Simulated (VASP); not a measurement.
Set up this calculation in VASP 6.6.1, as the native input.

| Item | Value |
| --- | --- |
| Task | single point |
| Functional | LDA |
| Potentials or basis | VASP PAW PBE potentials, release 64 (Lu, Sb) |
| Cutoff | 520 eV |
| k mesh | 8 × 8 × 8 |
| Occupations | fermi-dirac, width 0.1 eV |
| Spin | no spin polarisation |
| Dipole correction | no |
| Further INCAR settings | ALGO = Normal; EDIFF = 1e-07; NBANDS = 22 |

The structure of LuSb lies in POSCAR:

```
LuSb
1.0
    0.0000000000      2.9648805902      2.9648805902
    2.9648805902      0.0000000000      2.9648805902
    2.9648805902      2.9648805902      0.0000000000
Lu Sb
1 1
Direct
    0.0000000000      0.0000000000      0.0000000000
    0.5000000000      0.5000000000      0.5000000000
```

One way to write it, as run:

INCAR

```
PREC = Accurate ; ENCUT = 520
EDIFF = 1E-7 ; ISMEAR = -1
SIGMA = 0.1 ; LREAL = False
LASPH = True ; NELM = 60
ALGO = Normal ; ISIF = 2
LWAVE = False ; LCHARG = False
GGA = CA ; NBANDS = 22
```

KPOINTS

```
Automatic mesh
0
Gamma
  8 8 8
```

Potentials or basis: VASP PAW PBE potentials, release 64 (Lu, Sb).

The run is started by

```bash
$ cat potpaw_PBE.64/Lu/POTCAR potpaw_PBE.64/Sb/POTCAR > POTCAR
$ mpirun -np 1 vasp_std > vasp.out
```

It gave:

```json
{"Pressure": "0.5 GPa", "Band gap on the k mesh": "zero (bands 15 and 16 overlap by 1.73 eV)"}
```

Caveat: the PAW data sets were made with another functional, which shifts forces and pressure a little; spin-orbit coupling is left out, which moves the levels of the heavy elements.

Run time: 20 s on 1 thread of Intel(R) Xeon(R) Platinum 8488C (Sapphire Rapids) (shared host), peak memory 0.18 GiB.
